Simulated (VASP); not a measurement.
# What goes wrong when the modes of AlP are computed with a bad input, part 2 of 2

Some phonon runs on AlP get a fault in the input on purpose. Which of them show, and how? The starting structure is a computed structure from the Materials Project.

VASP 6.6.1.

Results so far: reference T2 440.4 cm⁻¹.

### Step 3. Modes with finite displacements, else as the reference

Level of this step: LDA; plane waves and PAW (P, Al) (VASP).

Against step 2 the input has IBRION = 6, NFREE = 2, POTIM = 0.015, no LEPSILON and no LPEAD (also changed: NSW).

File INCAR:

```
SYSTEM = AlP
PREC = Accurate
ENCUT = 450
EDIFF = 1E-08
NELM = 100
ISMEAR = 0
SIGMA = 0.03
LREAL = .FALSE.
ALGO = Normal
GGA = CA
NBANDS = 10
LORBIT = 11
LWAVE = .FALSE.
LCHARG = .FALSE.
KPAR = 8
IBRION = 6
NFREE = 2
POTIM = 0.015
NSW = 1
ISIF = 2
```

File POSCAR:

```
AlP
1.0
    0.0000000000      2.7174794121      2.7174794121
    2.7174794121      0.0000000000      2.7174794121
    2.7174794121      2.7174794121      0.0000000000
P Al
1 1
Direct
    0.2500000000      0.2500000000      0.2500000000
    0.0000000000      0.0000000000      0.0000000000
```

File KPOINTS:

```
Automatic mesh
0
Gamma
10 10 10
0 0 0
```

Potentials, in the order of the species: P and Al (LDA family, release 64).

Run with:

```sh
$ mpirun -np 8 vasp_std
```

What it wrote:

```text
[banner, memory and clock lines left out]
running    8 mpi-ranks, on    1 nodes
[...]
[... a notice as in an earlier step ...]

 LDA part: xc-table for (Slater(with rela. corr.)+CA(PZ))
 , standard interpolation
 POSCAR, INCAR and KPOINTS ok, starting setup
[...]
entering main loop
       N       E                     dE             d eps       ncg     rms          rms(c)
[... 13 cycles as in an earlier step ...]
   1 F= -.11413212E+02 E0= -.11413212E+02  d E =-.114444E-12
[... from here on, the cycles between the ionic steps are left out ...]
   2 F= -.11412056E+02 E0= -.11412056E+02  d E =-.387136E-21
   3 F= -.11412056E+02 E0= -.11412056E+02  d E =-.388105E-21
   4 F= -.11412055E+02 E0= -.11412055E+02  d E =-.387598E-21
   5 F= -.11412055E+02 E0= -.11412055E+02  d E =-.386772E-21
 Finite differences progress:
  Degree of freedom:   2/  2
  Displacement:        2/  2
  Total:               4/  4
```

It took 9.4 s on 8 MPI ranks of Intel Xeon 6975P-C (Granite Rapids), shared host; peak memory 1.8 GiB.

Parts of OUTCAR (step 3):

```text
  Total       -0.0004400      0.0027342      0.0027342      0.0000000     -0.1300446      0.0000000
  in kB       -0.0175658      0.1091490      0.1091490      0.0000000     -5.1912763      0.0000000
  external PRESSURE =       0.0669107 kB  Pullay stress =       0.0000000 kB

 POSITION                                       TOTAL-FORCE (eV/Angst)
 -----------------------------------------------------------------------------------
      1.35874      1.35874      1.35874        -0.154232      0.000000      0.000000
     -0.01500      0.00000      0.00000         0.154232      0.000000      0.000000
 -----------------------------------------------------------------------------------
    total drift:                                0.000014     -0.000000     -0.000000

  FREE ENERGIE OF THE ION-ELECTRON SYSTEM (eV)
  ---------------------------------------------------
  free  energy   TOTEN  =       -11.4120554951 eV

  energy  without entropy=      -11.4120554951  energy(sigma->0) =      -11.41205550

[... 2 parts as in an earlier step ...]

[... 1 further part left out ...]
[key lines of the parts left out:]
E-fermi :   4.8043
```

The last energy, forces and stress in OUTCAR belong to the last displaced cell, not to that of POSCAR.

With finite displacements, else as the reference the mode is T2 440.3 cm⁻¹, -0.1 cm⁻¹ from the reference.

### Step 4. Modes with low precision and real-space projectors

A slip made on purpose: low precision and real-space projectors. Against step 2 the input has PREC = Low, LREAL = Auto, IBRION = 6, NFREE = 2, POTIM = 0.015, no LEPSILON and no LPEAD (also changed: NELM and NSW).

INCAR, as its differences from that of step 3:

```diff
@@ -1,9 +1,9 @@
 SYSTEM = AlP
-PREC = Accurate
+PREC = Low
 ENCUT = 450
 EDIFF = 1E-08
-NELM = 100
+NELM = 60
 ISMEAR = 0
 SIGMA = 0.03
-LREAL = .FALSE.
+LREAL = Auto
 ALGO = Normal
```

POSCAR is that of step 3.

KPOINTS is that of step 3.

Run with:

```sh
$ mpirun -np 8 vasp_std
```

What it wrote:

```text
[banner, memory and clock lines left out]
running    8 mpi-ranks, on    1 nodes
[...]
[... a notice as in an earlier step ...]

|                                                                             |
|               ----> ADVICE to this user running VASP <----                  |
|                                                                             |
|     You have a (more or less) 'small supercell' and for smaller cells       |
|     it is recommended to use the reciprocal-space projection scheme!        |
|     The real-space optimization is not efficient for small cells and it     |
|     is also less accurate ...                                               |
|     Therefore, set LREAL=.FALSE. in the INCAR file.                         |
|                                                                             |

 LDA part: xc-table for (Slater(with rela. corr.)+CA(PZ))
 , standard interpolation
 POSCAR, INCAR and KPOINTS ok, starting setup
[...]
entering main loop
       N       E                     dE             d eps       ncg     rms          rms(c)
DAV:   1     0.929549889666E+01    0.92955E+01   -0.29387E+03   948   0.542E+02
DAV:   2    -0.112071722013E+02   -0.20503E+02   -0.19588E+02  1296   0.885E+01
DAV:   3    -0.119111027348E+02   -0.70393E+00   -0.70313E+00  1228   0.168E+01
DAV:   4    -0.119154473513E+02   -0.43446E-02   -0.43443E-02  1170   0.154E+00
[...]
DAV:  11    -0.114810129081E+02   -0.19164E-05   -0.40845E-06  1124   0.117E-02    0.122E-02
DAV:  12    -0.114810127009E+02    0.20722E-06   -0.13605E-06  1036   0.505E-03    0.238E-03
DAV:  13    -0.114810126929E+02    0.79497E-08   -0.49657E-08  1068   0.129E-03
   1 F= -.11481013E+02 E0= -.11481013E+02  d E =-.765267E-13
[... from here on, the cycles between the ionic steps are left out ...]
   2 F= -.11483977E+02 E0= -.11483977E+02  d E =-.230350E-21
   3 F= -.11483977E+02 E0= -.11483977E+02  d E =-.233955E-21
   4 F= -.11469671E+02 E0= -.11469671E+02  d E =-.216444E-21
   5 F= -.11469670E+02 E0= -.11469670E+02  d E =-.213878E-21
 Finite differences progress:
  Degree of freedom:   2/  2
  Displacement:        2/  2
  Total:               4/  4
```

Run time: 5.2 s. Hardware: 8 MPI ranks; peak memory 1.2 GiB.

Parts of OUTCAR (step 4):

```text
  Total       -0.5655137     -0.7100331     -0.7100331      0.0000000     -0.2080632      0.0000000
  in kB      -22.5748523    -28.3439519    -28.3439519      0.0000000     -8.3057172      0.0000000
  external PRESSURE =     -26.4209187 kB  Pullay stress =       0.0000000 kB

 POSITION                                       TOTAL-FORCE (eV/Angst)
 -----------------------------------------------------------------------------------
      1.35874      1.35874      1.35874        -0.451136      0.000000      0.000000
     -0.01500      0.00000      0.00000         0.451136     -0.000000     -0.000000
 -----------------------------------------------------------------------------------
    total drift:                                0.601576      0.000015      0.000012

  FREE ENERGIE OF THE ION-ELECTRON SYSTEM (eV)
  ---------------------------------------------------
  free  energy   TOTEN  =       -11.4696701532 eV

  energy  without entropy=      -11.4696701532  energy(sigma->0) =      -11.46967015

[... 2 parts as in an earlier step ...]

[... 1 further part left out ...]
[key lines of the parts left out:]
E-fermi :   4.7983
```

Three frequencies should lie near zero, those of the translations, and here fewer than three do (the smallest in size are -93.8, -93.8 and -93.8 cm⁻¹), so no mode of this run is used. As printed, the frequencies run from -93.8 to 676.4 cm⁻¹, imaginary ones as negative numbers.

### Step 5. Modes with one-sided displacements

A slip made on purpose: one-sided displacements. Against step 2 the input has IBRION = 6, NFREE = 1, POTIM = 0.015, no LEPSILON and no LPEAD (also changed: NELM and NSW).

File INCAR:

```
SYSTEM = AlP
PREC = Accurate
ENCUT = 450
EDIFF = 1E-08
NELM = 60
ISMEAR = 0
SIGMA = 0.03
LREAL = .FALSE.
ALGO = Normal
GGA = CA
NBANDS = 10
LORBIT = 11
LWAVE = .FALSE.
LCHARG = .FALSE.
KPAR = 8
IBRION = 6
NFREE = 1
POTIM = 0.015
NSW = 1
ISIF = 2
```

POSCAR is that of step 4.

KPOINTS is that of step 4.

Run with:

```sh
$ mpirun -np 8 vasp_std
```

What it wrote:

```text
[... set-up lines as in an earlier step ...]
 entering main loop
       N       E                     dE             d eps       ncg     rms          rms(c)
[... 13 cycles as in an earlier step ...]
   1 F= -.11413212E+02 E0= -.11413212E+02  d E =-.114444E-12
 Found     2 degrees of freedom:
 Finite differences POTIM= 0.01500 DOF=   2
[...]
N       E                     dE             d eps       ncg     rms          rms(c)
[... 8 cycles as in an earlier step ...]
   2 F= -.11412056E+02 E0= -.11412056E+02  d E =-.387136E-21
 Finite differences progress:
  Degree of freedom:   1/  2
  Displacement:        1/  1
  Total:               1/  2
[...]
N       E                     dE             d eps       ncg     rms          rms(c)
DAV:   1    -0.114115494479E+02    0.50614E-03   -0.14418E-01  3424   0.204E+00    0.124E-01
DAV:   2    -0.114121111096E+02   -0.56166E-03   -0.74851E-03  4086   0.600E-01    0.511E-02
DAV:   3    -0.114120548506E+02    0.56259E-04   -0.23319E-04  4044   0.927E-02    0.156E-02
DAV:   4    -0.114120563634E+02   -0.15128E-05   -0.29602E-05  3928   0.358E-02    0.138E-02
DAV:   5    -0.114120556130E+02    0.75041E-06   -0.90920E-07  4138   0.587E-03    0.404E-03
DAV:   6    -0.114120554902E+02    0.12281E-06   -0.62039E-07  3878   0.422E-03    0.612E-04
DAV:   7    -0.114120554947E+02   -0.45295E-08   -0.63550E-08  3688   0.164E-03
   3 F= -.11412055E+02 E0= -.11412055E+02  d E =-.387937E-21
 Finite differences progress:
  Degree of freedom:   2/  2
  Displacement:        1/  1
  Total:               2/  2
```

Elapsed: 5.6 s, on 8 MPI ranks; peak memory 1.7 GiB.

From OUTCAR (step 5):

```text
  Total       -0.0004465      0.0027266      0.0027266      0.0000000      0.1299908      0.0000000
  in kB       -0.0178242      0.1088430      0.1088430      0.0000000      5.1891302      0.0000000
  external PRESSURE =       0.0666206 kB  Pullay stress =       0.0000000 kB

 POSITION                                       TOTAL-FORCE (eV/Angst)
 -----------------------------------------------------------------------------------
      1.35874      1.35874      1.35874         0.154238      0.000000      0.000000
      0.01500      0.00000      0.00000        -0.154238      0.000000      0.000000
 -----------------------------------------------------------------------------------
    total drift:                                0.000015      0.000000      0.000000

  FREE ENERGIE OF THE ION-ELECTRON SYSTEM (eV)
  ---------------------------------------------------
  free  energy   TOTEN  =       -11.4120554947 eV

  energy  without entropy=      -11.4120554947  energy(sigma->0) =      -11.41205549

[... 2 parts as in an earlier step ...]

[... 1 further part left out ...]
[key lines of the parts left out:]
E-fermi :   4.8043
```

With one-sided displacements the mode is T2 440.4 cm⁻¹, +0.1 cm⁻¹ from finite displacements, else as the reference.

### Step 6. Modes with a k mesh far too coarse

A slip made on purpose: a k mesh far too coarse. Against step 2 the input has a 2×2×2 mesh (also changed: NELM and KPAR).

INCAR, as its differences from that of step 5:

```diff
@@ -14,7 +14,5 @@
 LCHARG = .FALSE.
-KPAR = 8
-IBRION = 6
-NFREE = 1
-POTIM = 0.015
-NSW = 1
+IBRION = 8
+LEPSILON = .TRUE.
+LPEAD = .TRUE.
 ISIF = 2
```

POSCAR is that of step 5.

File KPOINTS:

```
Automatic mesh
0
Gamma
2 2 2
0 0 0
```

Run with:

```sh
$ mpirun -np 8 vasp_std
```

What it wrote:

```text
[banner, memory and clock lines left out]
running    8 mpi-ranks, on    1 nodes
[...]
[... a notice as in an earlier step ...]

 LDA part: xc-table for (Slater(with rela. corr.)+CA(PZ))
 , standard interpolation
|                                                                             |
|           W    W    AA    RRRRR   N    N  II  N    N   GGGG   !!!           |
|           W    W   A  A   R    R  NN   N  II  NN   N  G    G  !!!           |
|           W    W  A    A  R    R  N N  N  II  N N  N  G       !!!           |
|           W WW W  AAAAAA  RRRRR   N  N N  II  N  N N  G  GGG   !            |
|           WW  WW  A    A  R   R   N   NN  II  N   NN  G    G                |
|           W    W  A    A  R    R  N    N  II  N    N   GGGG   !!!           |
|                                                                             |
|     The number of bands has been changed from the values supplied in        |
|     The orbitals not found in the WAVECAR file will be initialized with     |
[...]
RMM:   9    -0.525492792275E-01   -0.85089E-08    0.35474E-08   284   0.232E-05    0.604E-06
 first order change of Fermi-energy   0.77472E-02
 force on displaced ion       1 direction 1 : -10.688   0.000   0.000
 Born effective charge ion    1 direction 1 :  -2.152   0.000   0.000
 Linear response progress:
  Degree of freedom:   2/  2
       N       E                     dE             d eps       ncg     rms          rms(c)
RMM:   1    -0.692141562813E-02   -0.69214E-02    0.25839E-03   384   0.357E-01
RMM:   2    -0.616451819639E-02    0.75690E-03   -0.63171E-04   256   0.778E-02    0.733E-02
RMM:   3    -0.605934316869E-02    0.10518E-03   -0.92650E-05   268   0.179E-02    0.427E-02
RMM:   4    -0.604859911581E-02    0.10744E-04   -0.36527E-05   263   0.156E-02    0.987E-03
[...]
RMM:   8    -0.603567591526E-02    0.67995E-07    0.24703E-08   273   0.566E-05    0.141E-05
RMM:   9    -0.603567055119E-02    0.53641E-08    0.10227E-07   282   0.202E-05    0.724E-06
RMM:  10    -0.603566612804E-02    0.44232E-08    0.98666E-08   288   0.182E-05    0.125E-06
 first order change of Fermi-energy  -0.77457E-02
 force on displaced ion       2 direction 1 : -10.688  -0.000  -0.000
 Born effective charge ion    2 direction 1 :   2.032   0.000   0.000
 Born effective charges drift removed
 Linear response finished
```

Run time: 2.6 s. Hardware: 8 MPI ranks; peak memory 0.87 GiB.

From OUTCAR (step 6):

```text
  Total        1.5529550      1.5529550      1.5529550     -0.0000000     -0.0000000     -0.0000000
  in kB       61.9927161     61.9927161     61.9927161     -0.0000000     -0.0000000     -0.0000000
  external PRESSURE =      61.9927161 kB  Pullay stress =       0.0000000 kB

 POSITION                                       TOTAL-FORCE (eV/Angst)
 -----------------------------------------------------------------------------------
      1.35874      1.35874      1.35874         0.000000      0.000000     -0.000000
      0.00000      0.00000      0.00000        -0.000000     -0.000000      0.000000
 -----------------------------------------------------------------------------------
    total drift:                               -0.000000     -0.000000      0.000000

 MACROSCOPIC STATIC DIELECTRIC TENSOR (including local field effects in DFT)
 ------------------------------------------------------
           6.603816    -0.000000     0.000000
          -0.000000     6.603816     0.000000
          -0.000000    -0.000000     6.603816
 ------------------------------------------------------

 MACROSCOPIC STATIC DIELECTRIC TENSOR IONIC CONTRIBUTION
 ------------------------------------------------------
           1.846993     0.000000    -0.000000
           0.000000     1.846993     0.000000
          -0.000000     0.000000     1.846993
 ------------------------------------------------------

[... 1 part as in an earlier step ...]

[... 1 further part left out ...]
```

With a k mesh far too coarse the mode is T2 448.9 cm⁻¹, +8.5 cm⁻¹ from the reference.

### Step 7. All runs side by side

```
                                        run                 ended     T2                method  core minutes
                                  reference             converged  440.4   perturbation theory           3.6
finite displacements, else as the reference             converged  440.3  finite displacements          1.25
    low precision and real-space projectors  finished, not usable      -  finite displacements         0.693
                    one-sided displacements             converged  440.4  finite displacements         0.747
                    a k mesh far too coarse             converged  448.9   perturbation theory         0.347
```

Modes are in cm⁻¹, degenerate ones as one, matched between runs by symmetry and order. A number in brackets counts the listed modes of one symmetry from the lowest. The symmetry labels come from an automatic analysis and can be wrong where levels nearly coincide. Core minutes are wall time times ranks of the run shown, on a shared host.

### Step 8. Summary of results

| Item | Value |
| --- | --- |
| T2, reference | 440.4 cm⁻¹ |
| T2, finite displacements, else as the reference | 440.3 cm⁻¹ |
| T2, one-sided displacements | 440.4 cm⁻¹ |
| T2, a k mesh far too coarse | 448.9 cm⁻¹ |
| run with low precision and real-space projectors | finished, not usable |

**Reading.** Finished, but so rough that the translations don't all come out near zero: low precision and real-space projectors. Finished, but with signs in the output that stand out against the reference: a k mesh far too coarse, with modes off by up to +8.5 cm⁻¹, in T2 (signs: a pressure of 6.2 GPa on the undisplaced cell). Little came of one-sided displacements in this material. Runs with finite displacements are held against the sound run of that kind. The dielectric constants and Born charges in the logs aren't compared here; at a small gap they can be far off, and in a run without a gap they mean nothing. The frequencies are harmonic, and the splitting of polar modes by their long-range field is left out. Further runs on this material are not shown.

[Lines on the potential files, build, host, timing and source positions are cut from VASP's logs without a mark.]

[Logs are printed without paths, hosts, clocks, repeated set-up lines and the standing remarks that a program may print on its own settings, such as how far it seeks lower states.]

[Hosts, paths, dates, database ids (printed as entryN), source tags and the programs' standing remarks are cut or masked in the printed files.]
